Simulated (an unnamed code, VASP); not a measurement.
## Cross-check of HfO2 between VASP and the unnamed code

Wanted: the spread between two codes on one cell, functional and k mesh. The cell is taken from a series of runs on this material, whose earlier steps may have relaxed, scaled, displaced or heated it; both programs get it as it stands.

Main program and level: unnamed code; plane waves, with VASP 6.6.1 beside it; LDA.

## 1. Set-up

It takes space group I4/mmm (No. 139, tetragonal). Conventional cell: a = 3.678 Å, b = 3.678 Å, c = 4.933 Å, α = 90.00°, β = 90.00°, γ = 90.00°. Nearest to O lie 4 Hf at 2.21 Å. Nearest to Hf lie 8 O at 2.21 Å. Farther neighbours and most contacts between anions are not listed.

## 2. VASP: zone-centre phonons, LDA

Second derivatives magnify differences that forces hide, and they need a tight electronic threshold.

Lines of VASP's logs that name or quote its potential files are left out.

File INCAR:

```
SYSTEM = HfO2
PREC = Accurate
ENCUT = 600
EDIFF = 1E-08
NELM = 120
ISMEAR = 0
SIGMA = 0.01
LREAL = .FALSE.
ALGO = Normal
GGA = PW92
NBANDS = 17
LASPH = .TRUE.
LORBIT = 11
LWAVE = .FALSE.
LCHARG = .FALSE.
ISIF = 2
IBRION = 8
LEPSILON = .TRUE.
GGA_COMPAT = .FALSE.
EFERMI = MIDGAP
KPAR = 2
```

File POSCAR:

```
HfO2
1.0
    0.0000000000      2.6009008998      2.4665028125
    2.6009008998      0.0000000000      2.4665028125
    2.6009008998      2.6009008998      0.0000000000
O Hf
2 1
Direct
    0.2500000000      0.2500000000      0.2500000000
    0.7500000000      0.7500000000      0.7500000000
    0.0000000000      0.0000000000      0.0000000000
```

File KPOINTS:

```
Automatic mesh
0
Gamma
8 8 8
0 0 0
```

PAW data sets: O and Hf_pv (LDA family, release 64).

Command:

```bash
$ mpirun -np 2 vasp_std
```

Numbers of over 12 decimals in the logs are rounded to 6 here.

What it wrote:

```text
[banner, memory and clock lines left out]
running    2 mpi-ranks, on    1 nodes
 distrk:  each k-point on    1 cores,    2 groups
 distr:  one band on    1 cores,    1 groups

 POSCAR found type information on POSCAR O Hf
 POSCAR found :  2 types and       3 ions
|                                                                             |
|               ----> ADVICE to this user running VASP <----                  |
|                                                                             |
|     You enforced a specific xc type in the INCAR file but a different       |
|     [... a line on the potential file left out ...]
|     I HOPE YOU KNOW WHAT YOU ARE DOING!                                     |
|                                                                             |

 LDA part: xc-table for (Slater(with rela. corr.)+PW92), standard interpolation
 POSCAR, INCAR and KPOINTS ok, starting setup
 FFT: planning ... GRIDC
 FFT: planning ... GRID_SOFT
 FFT: planning ... GRID
 WAVECAR not read
 entering main loop
       N       E                     dE             d eps       ncg     rms          rms(c)
DAV:   1     0.979116919164E+02    0.97912E+02   -0.13911E+04  2006   0.143E+03
DAV:   2    -0.345072857177E+02   -0.13242E+03   -0.12806E+03  2693   0.311E+02
DAV:   3    -0.385716866377E+02   -0.40644E+01   -0.40554E+01  2342   0.495E+01
DAV:   4    -0.385946307296E+02   -0.22944E-01   -0.22939E-01  2605   0.408E+00
DAV:   5    -0.385947831693E+02   -0.15244E-03   -0.15243E-03  2426   0.312E-01    0.468E+01
DAV:   6    -0.331126330807E+02    0.54822E+01   -0.23543E+01  2080   0.335E+01    0.416E+01
DAV:   7    -0.329303267462E+02    0.18231E+00   -0.83340E-01  2242   0.754E+00    0.291E+01
DAV:   8    -0.328726788564E+02    0.57648E-01   -0.35372E-01  2039   0.534E+00    0.894E+00
DAV:   9    -0.328481352608E+02    0.24544E-01   -0.62860E-02  2073   0.221E+00    0.248E+00
DAV:  10    -0.328478711277E+02    0.26413E-03   -0.25325E-03  2454   0.377E-01    0.801E-02
DAV:  11    -0.328478520389E+02    0.19089E-04   -0.14010E-04  2240   0.922E-02    0.804E-02
DAV:  12    -0.328478531098E+02   -0.10710E-05   -0.97844E-06  2567   0.237E-02    0.319E-02
DAV:  13    -0.328478531021E+02    0.76977E-08   -0.28344E-07  2484   0.478E-03    0.465E-03
DAV:  14    -0.328478531068E+02   -0.46180E-08   -0.10927E-08  1808   0.984E-04
   1 F= -.32847853E+02 E0= -.32847853E+02  d E =0.000000E+00
 Linear response reoptimize wavefunctions to high precision
DAV:   1    -0.328478531073E+02   -0.50750E-09   -0.99505E-10  1604   0.277E-04
DAV:   2    -0.328478531073E+02   -0.10914E-10   -0.13147E-10  1108   0.926E-05
 Linear response G [H, r] |phi>, progress :
  Direction:   1
       N       E                     dE             d eps       ncg     rms
RMM:   1    -0.895159738028E+02   -0.89516E+02    0.70780E+02  2925   0.187E+02
RMM:   2    -0.897669499239E+02   -0.25098E+00   -0.19704E+01  3203   0.294E+01
RMM:   3    -0.898050725949E+02   -0.38123E-01   -0.94542E-01  3985   0.404E+00
RMM:   4    -0.898116936434E+02   -0.66210E-02   -0.65282E-02  4111   0.894E-01
RMM:   5    -0.898125436223E+02   -0.84998E-03   -0.52854E-03  4179   0.207E-01
RMM:   6    -0.898125832271E+02   -0.39605E-04   -0.41927E-04  4145   0.499E-02
RMM:   7    -0.898125860084E+02   -0.27813E-05   -0.35688E-05  4133   0.137E-02
RMM:   8    -0.898125859462E+02    0.62231E-07    0.10648E-04  3862   0.516E-03
RMM:   9    -0.898125861922E+02   -0.24605E-06    0.51153E-05  3626   0.290E-03
RMM:  10    -0.898125861610E+02    0.31266E-07    0.14364E-04  3481   0.222E-03
RMM:  11    -0.898125863875E+02   -0.22649E-06   -0.17252E-05  3121   0.202E-03
RMM:  12    -0.898125861660E+02    0.22144E-06   -0.92824E-05  2780   0.196E-03
RMM:  13    -0.898125860926E+02    0.73474E-07   -0.10405E-04  2668   0.194E-03
RMM:  14    -0.898125860280E+02    0.64552E-07   -0.22459E-05  2585   0.192E-03
 Linear response G [H, r] |phi>, progress :
  Direction:   2
       N       E                     dE             d eps       ncg     rms
RMM:   1    -0.871827280387E+02   -0.87183E+02    0.68214E+02  2946   0.184E+02
RMM:   2    -0.883216175692E+02   -0.11389E+01   -0.17469E+01  3226   0.279E+01
RMM:   3    -0.883529782786E+02   -0.31361E-01   -0.80471E-01  3967   0.386E+00
RMM:   4    -0.883570852296E+02   -0.41070E-02   -0.56188E-02  4081   0.862E-01
RMM:   5    -0.883576811182E+02   -0.59589E-03   -0.51461E-03  4141   0.208E-01
RMM:   6    -0.883577354819E+02   -0.54364E-04   -0.42300E-04  4115   0.492E-02
RMM:   7    -0.883577381241E+02   -0.26422E-05   -0.27173E-05  4145   0.132E-02
RMM:   8    -0.883577385121E+02   -0.38801E-06    0.14158E-05  3846   0.447E-03
RMM:   9    -0.883577382856E+02    0.22648E-06    0.10172E-05  3599   0.226E-03
RMM:  10    -0.883577379895E+02    0.29609E-06    0.12858E-04  3468   0.165E-03
[...]
RMM:  12    -0.438301685654E+00    0.84128E-07    0.16769E-09  2978   0.105E-04    0.127E-05
RMM:  13    -0.438301648040E+00    0.37614E-07   -0.50524E-08  2490   0.103E-04    0.134E-06
 change of polarisation eV/A/(eV/A) component  1 :     0.837     0.007     0.000
 dielectric tensor                  component  1 :     5.540     0.036     0.002
 Linear response to external field, progress :
  Direction:   2
       N       E                     dE             d eps       ncg     rms          rms(c)
[...]
RMM:   2    -0.357957758884E+00    0.11240E-01   -0.10681E-02  7886   0.674E-01    0.657E-01
RMM:   3    -0.359144374259E+00   -0.11866E-02   -0.88103E-04  7455   0.183E-01    0.397E-01
RMM:   4    -0.361142783151E+00   -0.19984E-02   -0.74793E-04  7522   0.176E-01    0.449E-02
RMM:   5    -0.360897545892E+00    0.24524E-03   -0.36361E-05  8768   0.354E-02    0.264E-02
RMM:   6    -0.360869541565E+00    0.28004E-04   -0.17308E-06  9262   0.586E-03    0.262E-02
RMM:   7    -0.360867685354E+00    0.18562E-05   -0.11909E-07  9287   0.141E-03    0.205E-02
RMM:   8    -0.360857702856E+00    0.99825E-05   -0.16308E-07  8560   0.273E-03    0.182E-02
RMM:   9    -0.360862087737E+00   -0.43849E-05   -0.38202E-08  9235   0.623E-04    0.712E-03
RMM:  10    -0.360862671508E+00   -0.58377E-06   -0.16678E-08 10036   0.200E-04    0.229E-03
RMM:  11    -0.360862896200E+00   -0.22469E-06    0.36496E-08  9296   0.150E-04    0.894E-04
RMM:  12    -0.360862868638E+00    0.27561E-07    0.52970E-08 10436   0.100E-04    0.341E-04
RMM:  13    -0.360862850621E+00    0.18017E-07   -0.19897E-08 10289   0.886E-05    0.101E-05
RMM:  14    -0.360862847687E+00    0.29342E-08   -0.27164E-08  9758   0.844E-05    0.489E-05
 first order change of Fermi-energy  -0.97579E-04
 force on displaced ion       1 direction 1 :  -7.990   0.000   0.000
 Born effective charge ion    1 direction 1 :  -2.829   0.000   0.000
 Linear response progress:
  Degree of freedom:   2/  4
       N       E                     dE             d eps       ncg     rms          rms(c)
RMM:   1    -0.369706252917E+00   -0.36971E+00    0.21838E-01  6903   0.371E+00
RMM:   2    -0.358347891044E+00    0.11358E-01   -0.10865E-02  4953   0.661E-01    0.606E-01
RMM:   3    -0.359609786949E+00   -0.12619E-02   -0.81643E-04  4727   0.172E-01    0.371E-01
RMM:   4    -0.361605065254E+00   -0.19953E-02   -0.64873E-04  4744   0.164E-01    0.396E-02
RMM:   5    -0.361364274844E+00    0.24079E-03   -0.32211E-05  5332   0.332E-02    0.241E-02
RMM:   6    -0.361345518366E+00    0.18756E-04   -0.15296E-06  5811   0.573E-03    0.236E-02
RMM:   7    -0.361345357247E+00    0.16112E-06   -0.12130E-07  5963   0.104E-03    0.242E-02
RMM:   8    -0.361353135767E+00   -0.77785E-05   -0.99063E-08  5669   0.130E-03    0.495E-02
RMM:   9    -0.361338563027E+00    0.14573E-04   -0.50923E-07  5631   0.423E-03    0.558E-02
RMM:  10    -0.361340728896E+00   -0.21659E-05   -0.15087E-07  5589   0.111E-03    0.125E-02
RMM:  11    -0.361341895595E+00   -0.11667E-05   -0.38510E-08  5931   0.324E-04    0.574E-03
RMM:  12    -0.361342133239E+00   -0.23764E-06    0.92936E-08  5906   0.199E-04    0.180E-03
RMM:  13    -0.361342213879E+00   -0.80640E-07    0.10794E-07  6201   0.140E-04    0.137E-04
RMM:  14    -0.361342215053E+00   -0.11741E-08    0.51123E-08  6584   0.104E-04    0.476E-06
 first order change of Fermi-energy   0.18348E-03
 force on displaced ion       1 direction 3 :  -0.000  -0.000 -11.316
 Born effective charge ion    1 direction 3 :   0.000   0.000  -2.654
 Linear response progress:
  Degree of freedom:   3/  4
       N       E                     dE             d eps       ncg     rms          rms(c)
RMM:   1    -0.231084166045E+00   -0.23108E+00    0.21713E+00  3923   0.955E+00
RMM:   2    -0.224869341764E+00    0.62148E-02   -0.27952E-02  4857   0.114E+00    0.771E-01
RMM:   3    -0.224038430541E+00    0.83091E-03   -0.10094E-03  5924   0.153E-01    0.401E-01
RMM:   4    -0.223418635480E+00    0.61980E-03   -0.12513E-04  6505   0.618E-02    0.193E-01
RMM:   5    -0.223058316014E+00    0.36032E-03   -0.22165E-05  6595   0.284E-02    0.202E-02
RMM:   6    -0.223073545989E+00   -0.15230E-04   -0.25534E-06  6499   0.897E-03    0.163E-02
RMM:   7    -0.223079695930E+00   -0.61499E-05   -0.56304E-07  7254   0.241E-03    0.122E-02
RMM:   8    -0.223078572320E+00    0.11236E-05   -0.73042E-06  6810   0.963E-04    0.192E-03
RMM:   9    -0.223078113358E+00    0.45896E-06   -0.55522E-06  7206   0.360E-04    0.345E-04
RMM:  10    -0.223078346248E+00   -0.23289E-06   -0.29568E-06  7118   0.197E-04    0.347E-05
RMM:  11    -0.223078439287E+00   -0.93039E-07   -0.15198E-06  7377   0.134E-04    0.145E-04
RMM:  12    -0.223078433208E+00    0.60784E-08   -0.73787E-07  7290   0.108E-04    0.844E-05
RMM:  13    -0.223078438714E+00   -0.55059E-08   -0.35689E-07  6884   0.961E-05    0.237E-05
RMM:  14    -0.223078440926E+00   -0.22116E-08   -0.19730E-07  5813   0.898E-05    0.130E-05
RMM:  15    -0.223078444164E+00   -0.32380E-08   -0.51192E-08  5468   0.867E-05    0.895E-06
 first order change of Fermi-energy   0.19016E-03
 force on displaced ion       3 direction 1 :  -2.429   0.000   0.000
 Born effective charge ion    3 direction 1 :   5.658   0.000   0.000
 Linear response progress:
  Degree of freedom:   4/  4
       N       E                     dE             d eps       ncg     rms          rms(c)
RMM:   1    -0.231267758691E+00   -0.23127E+00    0.21185E+00  2490   0.937E+00
RMM:   2    -0.225567721678E+00    0.57000E-02   -0.28147E-02  3029   0.113E+00    0.690E-01
RMM:   3    -0.224788612242E+00    0.77911E-03   -0.95303E-04  3583   0.147E-01    0.349E-01
RMM:   4    -0.224214961355E+00    0.57365E-03   -0.10217E-04  3924   0.562E-02    0.178E-01
RMM:   5    -0.223834694665E+00    0.38027E-03   -0.23095E-05  3956   0.297E-02    0.161E-02
RMM:   6    -0.223849408122E+00   -0.14713E-04   -0.25294E-06  3940   0.893E-03    0.135E-02
RMM:   7    -0.223855557351E+00   -0.61492E-05   -0.11840E-06  4390   0.238E-03    0.106E-02
RMM:   8    -0.223855398108E+00    0.15924E-06   -0.93654E-06  4131   0.876E-04    0.664E-04
RMM:   9    -0.223854956000E+00    0.44211E-06   -0.72699E-06  4530   0.362E-04    0.182E-04
RMM:  10    -0.223855201001E+00   -0.24500E-06   -0.40982E-06  4259   0.192E-04    0.106E-04
RMM:  11    -0.223855298785E+00   -0.97784E-07   -0.22264E-06  4479   0.135E-04    0.122E-04
RMM:  12    -0.223855301400E+00   -0.26149E-08   -0.10791E-06  4399   0.112E-04    0.548E-05
RMM:  13    -0.223855312165E+00   -0.10764E-07   -0.54853E-07  3973   0.100E-04    0.211E-05
RMM:  14    -0.223855318902E+00   -0.67374E-08   -0.25554E-07  3559   0.946E-05    0.813E-06
RMM:  15    -0.223855322082E+00   -0.31798E-08   -0.73540E-08  3250   0.924E-05    0.533E-06
 first order change of Fermi-energy  -0.27544E-03
 force on displaced ion       3 direction 3 :   0.000   0.000  -3.197
 Born effective charge ion    3 direction 3 :   0.000   0.000   5.307
 Born effective charges drift removed
 Linear response finished
```

(Part 1 of 2 ends here.)

[Lines on the potential files, build, host, timing and source positions are cut from VASP's logs without a mark.]

[Logs are printed without paths, hosts, clocks, repeated set-up lines and the standing remarks that a program may print on its own settings, such as how far it seeks lower states.]

[Hosts, paths, dates, database ids (printed as entryN), source tags and the programs' standing remarks are cut or masked in the printed files.]

[VASP runs that did not converge can be left out without a line of their own.]
